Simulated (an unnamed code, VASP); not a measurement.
**Cross-check of AlAs between VASP and the unnamed code**

Aim: how closely do two programs agree when they are given the same cell, functional and k mesh? The structure shown is the start of the unnamed-code relaxation below; VASP solves that cell, so the two are compared at the walk's first step.

Method: plane waves, with VASP 6.6.1 beside it; LDA, in the unnamed code.

## Step 1: The structure

It takes space group Imm2 (No. 44, orthorhombic). The conventional cell has a = 3.861 Å, b = 3.982 Å, c = 5.684 Å, α = 90.00°, β = 90.00°, γ = 90.00°. Nearest to Al lie 4 As at 2.41 to 2.44 Å. Nearest to As lie 4 Al at 2.41 to 2.44 Å. Farther neighbours are not listed.

## Step 2: unnamed code: relaxation, LDA

The unnamed code runs on its PAW soft_1 files.

The two programs are compared at the cell with which this relaxation starts, whose forces are those of its first step.

input.yaml reads:

```yaml
crystal:
  lattice:
    - [-0.04291114, 2.7729147512, 2.8417534101]
    - [2.7729147512, -0.04291114, 2.8417534101]
    - [2.7300036113, 2.7300036113, 0.0]
  atoms:
    - { symbol: Al, position: [0.0015723852, 0.0015723852, -0.0015723852] }
    - { symbol: As, position: [0.7484276148, 0.7484276148, 0.7515723852] }
  conventional_axes: [[0, 0, 1], [1, -1, 0], [1, 1, -1]]
kpoints:
  mp_grid: { grid: [12, 12, 12] }
hamiltonian:
  xc: lda
  pseudopotentials: { kind: paw, paw: { folder: soft_1 }, xc_functional: pbe }
scf:
  occupations: { method: gaussian, width: 0.02 }
output:
  forces: true
  stress: true
  eigenvalues: true
relax:
  adjacent_minimum: "off"
  f_tol: 0.001
  max_steps: 60
  cell: { stress_tol: 0.01, fix: [a, angles] }
```

Launch:

```
$ dft run input.yaml --threads 4 --pin off --max-ram 10240MiB --backend cpu --events-out ev --progress --plain --runs-dir out
```

Numbers of over 12 decimals in the logs are rounded to 6 here.

The program printed:

```text
Engine: dft, aarch64-unknown-linux-gnu
Pseudopotentials: kind: paw
Pseudopotential: Al, paw, valence charge 3, recommended cutoff 420 eV (normal), soft_1/Al.paw
Pseudopotential: As, paw, valence charge 15, recommended cutoff 420 eV (normal), soft_1/As.paw
Functional definition: SPW92
  exchange = slater_x
  correlation = pw_c
Crystal: 2 atoms, lattice volume = 43.690 Å³
Basis set: ecut = 420 eV, 881 PW (Γ)
Bands: 13, of which v1, the nominal top of the filled ones, is band 9 counted from 1 (8 counted from 0)
Symmetry: 4 space group operations
Space group: Imm2 (ITA 44), of the structure as read, at distance tolerance 3.5e-5 Å
k-points: 280 of 1728 (time reversal used)
Non-local potential: Al, projectors of the file, l = 0: 2, l = 1: 2, l = 2: 1
Non-local potential: As, projectors of the file, l = 0: 2, l = 1: 2, l = 2: 3, l = 3: 1
PAW form: soft (Blöchl's): semilocal exchange-correlation on the pseudo side does not see the compensation charge
PAW frozen core: Al, regenerated for the run's functional, and the local potential with it (the file was generated under x = pbe(κ = 0.804, μ = 0.219515), c = pbe(β = 0.066725))
PAW frozen core: As, regenerated for the run's functional, and the local potential with it (the file was generated under x = pbe(κ = 0.804, μ = 0.219515), c = pbe(β = 0.066725))
PAW one-centre angular grid: Al, 110 points (default); XC on 64 Gauss nodes
PAW one-centre angular grid: As, 590 points (default); XC on 64 Gauss nodes
Initial density: superposition of atomic densities (chi_scale 0.1, normalization cell, long waves kept (reshape's long-wave potential 0.00 eV rms))
Initial wavefunctions: pseudopotential atomic-orbital guess
Functional: x = slater, c = lda
SCF iter   1: F=—  HF=-5287.756312 eV  |F-HF|=—  |Δ(HF+E_count)|=         —  Δρ=3.89e-2  dr2=7.88e-1  ethr=3.10e-3  ⟨swp⟩=6.0  Hψ=22934  notcnv=0
preconditioner: auto → none  [insulator: Δε(μ)=1.690 eV  Ē_g=10.325 eV  σ=0.020 eV  W_gap=1.00  n_scr=14 (ndim 8)  ℏωp=15.9 eV  f_vac=0.000  D(μ)=0.00/eV (n_scr^D=0)  ε∞_Penn≈3.4]
SCF iter   2: F=—  HF=-5287.510926 eV  |F-HF|=—  |Δ(HF+E_count)|=   2.45e-1  Δρ=1.62e-2  dr2=8.52e-2  ethr=3.10e-3  ⟨swp⟩=2.1  Hψ=7340  notcnv=0
SCF iter   3: F=—  HF=-5287.484177 eV  |F-HF|=—  |Δ(HF+E_count)|=   2.67e-2  Δρ=4.27e-3  dr2=8.16e-3  ethr=4.73e-4  ⟨swp⟩=2.4  Hψ=7109  notcnv=0
SCF iter   4: F=—  HF=-5287.480604 eV  |F-HF|=—  |Δ(HF+E_count)|=   3.57e-3  Δρ=9.45e-4  dr2=2.20e-4  ethr=4.53e-5  ⟨swp⟩=2.0  Hψ=7267  notcnv=0
SCF iter   5: F=—  HF=-5287.480553 eV  |F-HF|=—  |Δ(HF+E_count)|=   5.05e-5  Δρ=1.72e-4  dr2=4.88e-6  ethr=1.22e-6  ⟨swp⟩=3.0  Hψ=5318  notcnv=0
SCF iter   6: F=—  HF=-5287.480554 eV  |F-HF|=—  |Δ(HF+E_count)|=   8.20e-7  Δρ=2.18e-5  dr2=7.45e-8  ethr=5.56e-10  ⟨swp⟩=3.3  Hψ=15226  notcnv=0
SCF iter   7: F=-5287.480554 eV  HF=-5287.480554 eV  |F-HF|=3.85e-10  |Δ(HF+E_count)|=   1.91e-8  Δρ=8.77e-7  dr2=2.71e-10  ethr=4.14e-10  ⟨swp⟩=5.0  Hψ=17075  notcnv=0
SCF 1 converged in 7 iterations: F = -5287.480554 eV  dr2 = 2.71e-10
  greatest PAW one-centre occupation: 0.999 electrons in one spin orbital (limit 2), on the As atom at site 1 (counted from 0), in its partial waves of l = 2
relax step   1: F+E_penalty+E_count = -5287.48055392 eV  Δ(F+E_penalty+E_count) = +0.000e0 eV  max|allowed force component| = 9.316e-2 eV/Å  Δτ_max = 0.0000 Å  P = +1.603 GPa  Ω = 43.690 Å³  fix = [a, alpha, beta, gamma]  reactions: a +4.128 GPa  (7 SCF iters, dr2 threshold 1.00e-7 eV, accepted)
[...]
relax step   2: F+E_penalty+E_count = -5287.48130757 eV  Δ(F+E_penalty+E_count) = -7.537e-4 eV  max|allowed force component| = 2.499e-2 eV/Å  Δτ_max = 0.0035 Å  P = +1.225 GPa  Ω = 43.881 Å³  energy of the carried Pulay correction = -2.510e-5 eV  fix = [a, alpha, beta, gamma]  reactions: a +3.643 GPa  (4 SCF iters, dr2 threshold 2.00e-7 eV, accepted)
[...]
relax step   3: F+E_penalty+E_count = -5287.48134862 eV  Δ(F+E_penalty+E_count) = -4.105e-5 eV  max|allowed force component| = 2.218e-4 eV/Å  Δτ_max = 0.0010 Å  P = +1.172 GPa  Ω = 43.905 Å³  energy of the carried Pulay correction = -2.833e-5 eV  fix = [a, alpha, beta, gamma]  reactions: a +3.517 GPa  (3 SCF iters, dr2 threshold 3.90e-8 eV, accepted)
[...]
relax step   4: F+E_penalty+E_count = -5287.48137807 eV  Δ(F+E_penalty+E_count) = -2.945e-5 eV  max|allowed force component| = 2.223e-4 eV/Å  Δτ_max = 0.0000 Å  P = +1.173 GPa  Ω = 43.905 Å³  fix = [a, alpha, beta, gamma]  reactions: a +3.517 GPa  stress off target by 1.55e-3 GPa on what of the cell is left free  SCF on the basis re-selected at this cell (its energy is not comparable with the rows above)  (6 SCF iters)
basis re-selected at this cell: Δ(F+E_penalty+E_count) = -2.945e-5 eV, ΔP = +0.001 GPa vs the last step (what re-selecting the basis moved, of the pressure what is left beyond the Pulay correction that the steps carried, after the strain that the cell walked since its last selection, with what the two solves' SCF thresholds leave and, on support functions, any second-order correction that the steps lacked; it is no m [...]
SCF converged after 6 iterations
Free energy (F): -5287.481378 eV
Harris-Foulkes:  -5287.481378 eV  (|F-HF|=0.00e0)
Internal energy: -5287.481378 eV  (E = F + TS)
E sigma→0 (E₀):  -5287.481378 eV
Fermi energy:    6.941179 eV
--- Per-component energies (eV) ---
  E_band       = -271.528234
  E_kinetic    = 122.249103
  E_local      = -2361.642908  (includes V_loc(G=0)·N_el)
  E_nonlocal   = -378.813121
  E_hartree    = 1286.580064
  E_xc         = -108.206361
  E_vxc        = -104.252095  (∫ρ·V_xc dr)
  E_paw        = -2377.632226  (= ΣΔE_a)
  E_vpaw       = -122.229336  (= ΣTr[D̂ρ^β])
  E_aug_tail   = -0.000012  (compensation charges beyond the density's cutoff)
  E_ewald      = -1472.146862
  E_core_change = 2.130946  (= ΣΔE_core)
  E_smearing   = -0.000000  (= −TS)
  E_closure    = 0.000000  (closes the sum)
  Σ components = -5287.481378   (vs F -5287.481378, Δ=0.00e0)
--- Forces (eV/Å), atoms counted from 1 ---
  atom   1  Al    -0.00000000    -0.00000000     0.00022242
  atom   2  As     0.00000000     0.00000000    -0.00022208
  max |Σ_I F_I| component: 3.42e-7 eV/Å
--- Stress (GPa, compression-positive) ---
        1.758301       1.758721       0.000000
        1.758721       1.758301       0.000000
        0.000000       0.000000       0.001554
  P = ⅓ Tr σ = 1.1727 GPa (11.727 kbar)
--- Band table (eV; the first three rows and the last of 280) ---
  k-point 0: bands = [... 5 lower, -5.8764, 6.1080, 6.1210, 6.4184, 8.2779, 10.3436, 10.6092, 10.7204]
  k-point 1: bands = [... 5 lower, -5.8034, 5.4925, 6.0493, 6.1419, 8.7619, 10.4935, 10.7303, 10.8656]
  k-point 2: bands = [... 5 lower, -5.5906, 4.1613, 5.8757, 5.8994, 8.9631, 10.8356, 10.9756, 11.6500]
  k-point 279: bands = [... 5 lower, -3.8927, 0.5387, 3.9216, 4.3159, 7.5598, 8.6719, 16.6495, 16.7351]
--- Relaxed structure (3 steps of the walk, 3 accepted, 1 SCFs on fresh bases) ---
  F+E_penalty+E_count = -5287.48137807 eV   max|allowed force component| = 2.223e-4 eV/Å   (the final SCF, on the basis selected at the relaxed cell)
  cell:  # Å, volume = 43.9051 Å³
    - [-0.043326, 2.773330, 2.854880]
    - [2.773330, -0.043326, 2.854880]
    - [2.7300036113, 2.7300036113, 4.803377517780013e-11]
  atoms:
    - { symbol: Al, position: [0.00237233, 0.00237233, -0.00237233] }
    - { symbol: As, position: [0.747628, 0.747628, 0.752372] }
```

Run time: 14 s. Hardware: 4 threads of Arm Neoverse V2, shared host; peak memory 0.51 GiB.

## Step 3: VASP: single point, LDA, start cell, pair 1

The same cell, functional (in two slightly different forms), mesh and smearing now go to VASP, with its own data sets.

Lines of VASP's logs that name or quote its potential files are left out.

INCAR reads:

```
SYSTEM = AlAs
PREC = Accurate
ENCUT = 400
EDIFF = 1E-06
NELM = 120
ISMEAR = 0
SIGMA = 0.02
LREAL = .FALSE.
ALGO = Normal
GGA = CA
NBANDS = 10
LORBIT = 11
LWAVE = .FALSE.
LCHARG = .FALSE.
ISIF = 2
LASPH = .TRUE.
GGA_COMPAT = .FALSE.
EFERMI = MIDGAP
KPAR = 2
```

POSCAR reads:

```
AlAs
1.0
   -0.0429110000      2.7729150000      2.8417530000
    2.7729150000     -0.0429110000      2.8417530000
    2.7300040000      2.7300040000      0.0000000000
Al As
1 1
Direct
    0.0015724449      0.0015724449      0.9984275551
    0.7484276431      0.7484276431      0.7515719906
```

KPOINTS reads:

```
Automatic mesh
0
Gamma
12 12 12
0 0 0
```

Potentials, in the order of the species: Al and As (LDA family, release 64).

Launch:

```
$ mpirun -np 2 vasp_std
```

The program printed:

```text
[banner, memory and clock lines left out]
running    2 mpi-ranks, on    1 nodes
 distrk:  each k-point on    1 cores,    2 groups
 distr:  one band on    1 cores,    1 groups

 POSCAR found type information on POSCAR AlAs
 POSCAR found :  2 types and       2 ions
 LDA part: xc-table for (Slater(with rela. corr.)+CA(PZ))
 , standard interpolation
 POSCAR, INCAR and KPOINTS ok, starting setup
 FFT: planning ... GRIDC
 FFT: planning ... GRID_SOFT
 FFT: planning ... GRID
 WAVECAR not read
 entering main loop
       N       E                     dE             d eps       ncg     rms          rms(c)
DAV:   1     0.101485983688E+02    0.10149E+02   -0.26248E+03  5736   0.479E+02
DAV:   2    -0.100741969518E+02   -0.20223E+02   -0.19341E+02  7338   0.837E+01
DAV:   3    -0.108240746943E+02   -0.74988E+00   -0.74897E+00  6954   0.167E+01
DAV:   4    -0.108287543282E+02   -0.46796E-02   -0.46792E-02  6600   0.157E+00
DAV:   5    -0.108288072647E+02   -0.52936E-04   -0.52936E-04  6714   0.161E-01    0.349E+00
DAV:   6    -0.105624979724E+02    0.26631E+00   -0.42558E-01  6052   0.255E+00    0.197E+00
DAV:   7    -0.105014828003E+02    0.61015E-01   -0.20219E-01  6734   0.185E+00    0.674E-01
DAV:   8    -0.104980280730E+02    0.34547E-02   -0.13838E-02  5990   0.585E-01    0.894E-02
DAV:   9    -0.104979918384E+02    0.36235E-04   -0.73154E-04  6246   0.149E-01    0.399E-02
DAV:  10    -0.104980007964E+02   -0.89579E-05   -0.38046E-05  6208   0.331E-02    0.122E-02
DAV:  11    -0.104980022208E+02   -0.14245E-05   -0.29073E-06  6592   0.103E-02    0.709E-03
DAV:  12    -0.104980018244E+02    0.39649E-06   -0.13613E-06  3070   0.492E-03
   1 F= -.10498002E+02 E0= -.10498002E+02  d E =0.000000E+00
```

Parts of OUTCAR (step 3):

```text
ion  position               nearest neighbor table
   1  0.002  0.002  0.998-   2 2.41   2 2.41   2 2.44   2 2.44
   2  0.748  0.748  0.752-   1 2.41   1 2.41   1 2.44   1 2.44

  LATTYP: Found a body centered orthorhombic cell.
 ALAT       =     3.8608086821
 B/A-ratio  =     1.0314365840
 C/A-ratio  =     1.4721024707

 Subroutine GETGRP returns: Found  4 space group operations
 (whereof  4 operations were pure point group operations)

The static configuration has the point symmetry C_2v.

 Found    280 irreducible k-points:

   k-points           NKPTS =    280   k-points in BZ     NKDIM =    280   number of bands    NBANDS=     10

   dimension x,y,z NGX =    28 NGY =   28 NGZ =   28
   dimension x,y,z NGXF=    56 NGYF=   56 NGZF=   56

   ENCUT  =  400.0 eV  29.40 Ry    5.42 a.u.   6.48  6.48  6.30*2*pi/ulx,y,z

   NELECT =       8.0000    total number of electrons

 k-points in reciprocal lattice and weights: Automatic mesh
   0.00000000  0.00000000  0.00000000       0.001
   0.08333333 -0.00000000  0.00000000       0.002
   0.16666667 -0.00000000  0.00000000       0.002
   0.25000000 -0.00000000  0.00000000       0.002
   0.33333333 -0.00000000  0.00000000       0.002
   0.41666667 -0.00000000  0.00000000       0.002
   0.50000000 -0.00000000  0.00000000       0.001
   0.08333333  0.08333333  0.00000000       0.001
   0.16666667  0.08333333  0.00000000       0.002
[...]
0.25000000  0.25000000  0.50000000       0.001
  -0.25000000  0.25000000  0.50000000       0.001

 average (electrostatic) potential at core
       1 -74.0014       2 -52.6665

 E-fermi :   4.8110

 k-point     1 :       0.0000    0.0000    0.0000
  band No.  band energies     occupation
      1      -7.9977      2.00000
      2       4.0182      2.00000
      3       4.0336      2.00000
      4       4.2788      2.00000
      5       6.2492      0.00000
      6       8.2156      0.00000
      7       8.4856      0.00000
      8       8.6115      0.00000
      9      12.9455      0.00000
    ...

 k-point     2 :       0.0833   -0.0000    0.0000
  band No.  band energies     occupation
      1      -7.9280      2.00000
      2       3.2261      2.00000
      3       3.9453      2.00000
      4       4.2057      2.00000
      5       6.8180      0.00000
      6       8.3747      0.00000
      7       8.5717      0.00000
      8       8.7472      0.00000
      9      12.6141      0.00000
    ...

 k-point     3 :       0.1667   -0.0000    0.0000
  band No.  band energies     occupation
      1      -7.7250      2.00000
      2       1.8747      2.00000
      3       3.7550      2.00000
      4       4.0270      2.00000
      5       7.0704      0.00000
      6       8.8177      0.00000
      7       9.0466      0.00000
      8       9.2628      0.00000
      9      12.1990      0.00000
    ...

  Total        0.6721508      0.6721508      0.2778447      0.5619080      0.0000000      0.0000000
  in kB       24.6485802     24.6485802     10.1889003     20.6058428      0.0000000      0.0000000
  external PRESSURE =      19.8286869 kB  Pullay stress =       0.0000000 kB

  energy-cutoff  :      400.00
  volume of cell :       43.69
      direct lattice vectors                 reciprocal lattice vectors
    -0.042911000  2.772915000  2.841753000    -0.177567790  0.177567790  0.175947734
     2.772915000 -0.042911000  2.841753000     0.177567790 -0.177567790  0.175947734
     2.730004000  2.730004000  0.000000000     0.183149915  0.183149915 -0.175947734

 POSITION                                       TOTAL-FORCE (eV/Angst)
 -----------------------------------------------------------------------------------
      2.73000      2.73000      0.00894        -0.000000     -0.000000      0.098826
      4.09500      4.09500      4.25369         0.000000      0.000000     -0.098826
 -----------------------------------------------------------------------------------
    total drift:                                0.000232      0.000232      0.000062

  FREE ENERGIE OF THE ION-ELECTRON SYSTEM (eV)
  ---------------------------------------------------
  free  energy   TOTEN  =       -10.4980018244 eV

  energy  without entropy=      -10.4980018244  energy(sigma->0) =      -10.49800182

 total charge
# of ion       s       p       d       tot
------------------------------------------
    1        0.413   0.389   0.000   0.802
    2        1.202   1.718   0.026   2.946
--------------------------------------------------
tot          1.615   2.108   0.026   3.748

[... 3 further parts left out ...]
```

The run ends at a pressure of 1.98 GPa, with forces up to 0.099 eV/Å.

## Step 4: Differences

Known differences besides the potentials themselves: the two LDA forms differ slightly; the data sets hold 18 valence electrons in the unnamed code (on its PAW soft_1 files) and 8 in VASP; the cutoff is 420 eV in the unnamed code and 400 eV in VASP; VASP's log shows a relativistic correction to its local exchange, the unnamed code's none. Total energies have different zeros and are not compared.

Forces (eV/Å; atoms numbered as in POSCAR):

```
atom       unnamed x, y, z          VASP x, y, z
 Al1   0.000, 0.000, 0.093   0.000, 0.000, 0.099
 As2  0.000, 0.000, -0.093  0.000, 0.000, -0.099
```

The forces differ by 3.3 meV/Å r.m.s., which is 5.7 % of the r.m.s. force of 0.057 eV/Å (both taken over all components).

## Step 5: unnamed code: relaxation, LDA

The two programs are compared at the cell with which this relaxation starts, whose forces are those of its first step. The cell compared in this pair holds 43.45 Å³, against 43.69 Å³ for the pair before.

The structure compared here is the start of the unnamed-code relaxation; VASP solves that cell, so the two are compared at the walk's first step.

input.yaml, the sections that differ from step 2:

```yaml
crystal:
  lattice:
    - [-0.0573985043, 2.7592577484, 2.8548801477]
    - [2.7592577484, -0.0573985043, 2.8548801477]
    - [2.7018592442, 2.7018592442, 0.0]
  atoms:
    - { symbol: Al, position: [0.0023723255, 0.0023723255, -0.0023723255] }
    - { symbol: As, position: [0.7476276745, 0.7476276745, 0.7523723255] }
  conventional_axes: [[0, 0, 1], [1, -1, 0], [1, 1, -1]]
# kpoints, hamiltonian, scf, output, relax: as in step 2
```

Launch:

```
$ dft run input.yaml --threads 4 --pin off --max-ram 10240MiB --backend cpu --events-out ev --progress --plain --runs-dir out
```

The program printed:

```text
[...]
Crystal: 2 atoms, lattice volume = 43.452 Å³
Basis set: ecut = 420 eV, 865 PW (Γ)
Bands: 13, of which v1, the nominal top of the filled ones, is band 9 counted from 1 (8 counted from 0)
Symmetry: 4 space group operations
[...]
k-points: 280 of 1728 (time reversal used)
[...]
--- Relaxed structure (3 steps of the walk, 3 accepted, 1 SCFs on fresh bases) ---
[...]
cell:  # Å, volume = 43.6617 Å³
    - [-0.057870, 2.759729, 2.867666]
    - [2.759729, -0.057870, 2.867666]
    - [2.7018592442, 2.7018592442, 4.731996388471262e-11]
  atoms:
    - { symbol: Al, position: [0.00318143, 0.00318143, -0.00318143] }
    - { symbol: As, position: [0.746819, 0.746819, 0.753181] }
[key lines of the parts left out:]
SCF converged after 6 iterations
Free energy (F): -5287.469624 eV
Fermi energy:    7.030885 eV
P = ⅓ Tr σ = 1.5988 GPa (15.988 kbar)
```

Run time: 14 s. Hardware: 4 threads of Arm Neoverse V2, shared host; peak memory 0.5 GiB.

## Step 6: VASP: single point, LDA, start cell, pair 2

The same cell, functional (in two slightly different forms), mesh and smearing now go to VASP, with its own data sets.

INCAR is that of step 3.

POSCAR reads:

```
AlAs
1.0
   -0.0573990000      2.7592580000      2.8548800000
    2.7592580000     -0.0573990000      2.8548800000
    2.7018590000      2.7018590000      0.0000000000
Al As
1 1
Direct
    0.0023722538      0.0023722538      0.9976277462
    0.7476277462      0.7476277462      0.7523724389
```

KPOINTS is that of step 3.

Launch:

```
$ mpirun -np 2 vasp_std
```

The program printed:

```text
[... set-up lines as in an earlier step ...]
 entering main loop
       N       E                     dE             d eps       ncg     rms          rms(c)
DAV:   1     0.101561521826E+02    0.10156E+02   -0.26356E+03  5696   0.479E+02
DAV:   2    -0.100604634758E+02   -0.20217E+02   -0.19331E+02  7272   0.830E+01
DAV:   3    -0.108155070164E+02   -0.75504E+00   -0.75405E+00  6932   0.168E+01
DAV:   4    -0.108200603030E+02   -0.45533E-02   -0.45530E-02  6608   0.155E+00
[...]
DAV:  10    -0.104856436975E+02   -0.79671E-05   -0.40174E-05  6206   0.339E-02    0.126E-02
DAV:  11    -0.104856451979E+02   -0.15003E-05   -0.32133E-06  6624   0.109E-02    0.741E-03
DAV:  12    -0.104856447777E+02    0.42014E-06   -0.13381E-06  3108   0.491E-03
   1 F= -.10485645E+02 E0= -.10485645E+02  d E =0.000000E+00
```

From OUTCAR (step 6):

```text
  Total        0.8460643      0.8460643      0.2850338      0.7364821      0.0000000      0.0000000
  in kB       31.1960404     31.1960404     10.5097516     27.1555310      0.0000000      0.0000000
  external PRESSURE =      24.3006108 kB  Pullay stress =       0.0000000 kB

 POSITION                                       TOTAL-FORCE (eV/Angst)
 -----------------------------------------------------------------------------------
      2.70186      2.70186      0.01354         0.000000      0.000000      0.104613
      4.05279      4.05279      4.26878        -0.000000     -0.000000     -0.104613
 -----------------------------------------------------------------------------------
    total drift:                               -0.000116     -0.000116      0.000046

  FREE ENERGIE OF THE ION-ELECTRON SYSTEM (eV)
  ---------------------------------------------------
  free  energy   TOTEN  =       -10.4856447777 eV

  energy  without entropy=      -10.4856447777  energy(sigma->0) =      -10.48564478

[... 1 part as in an earlier step ...]

[... 2 further parts left out ...]
[key lines of the parts left out:]
E-fermi :   4.8877
```

The run ends at a pressure of 2.43 GPa, with forces up to 0.10 eV/Å.

(Part 1 of 2 ends here.)

[Lines on the potential files, build, host, timing and source positions are cut from VASP's logs without a mark.]

[Logs are printed without paths, hosts, clocks, repeated set-up lines and the standing remarks that a program may print on its own settings, such as how far it seeks lower states.]

[Hosts, paths, dates, database ids (printed as entryN), source tags and the programs' standing remarks are cut or masked in the printed files.]

[VASP runs that did not converge can be left out without a line of their own.]
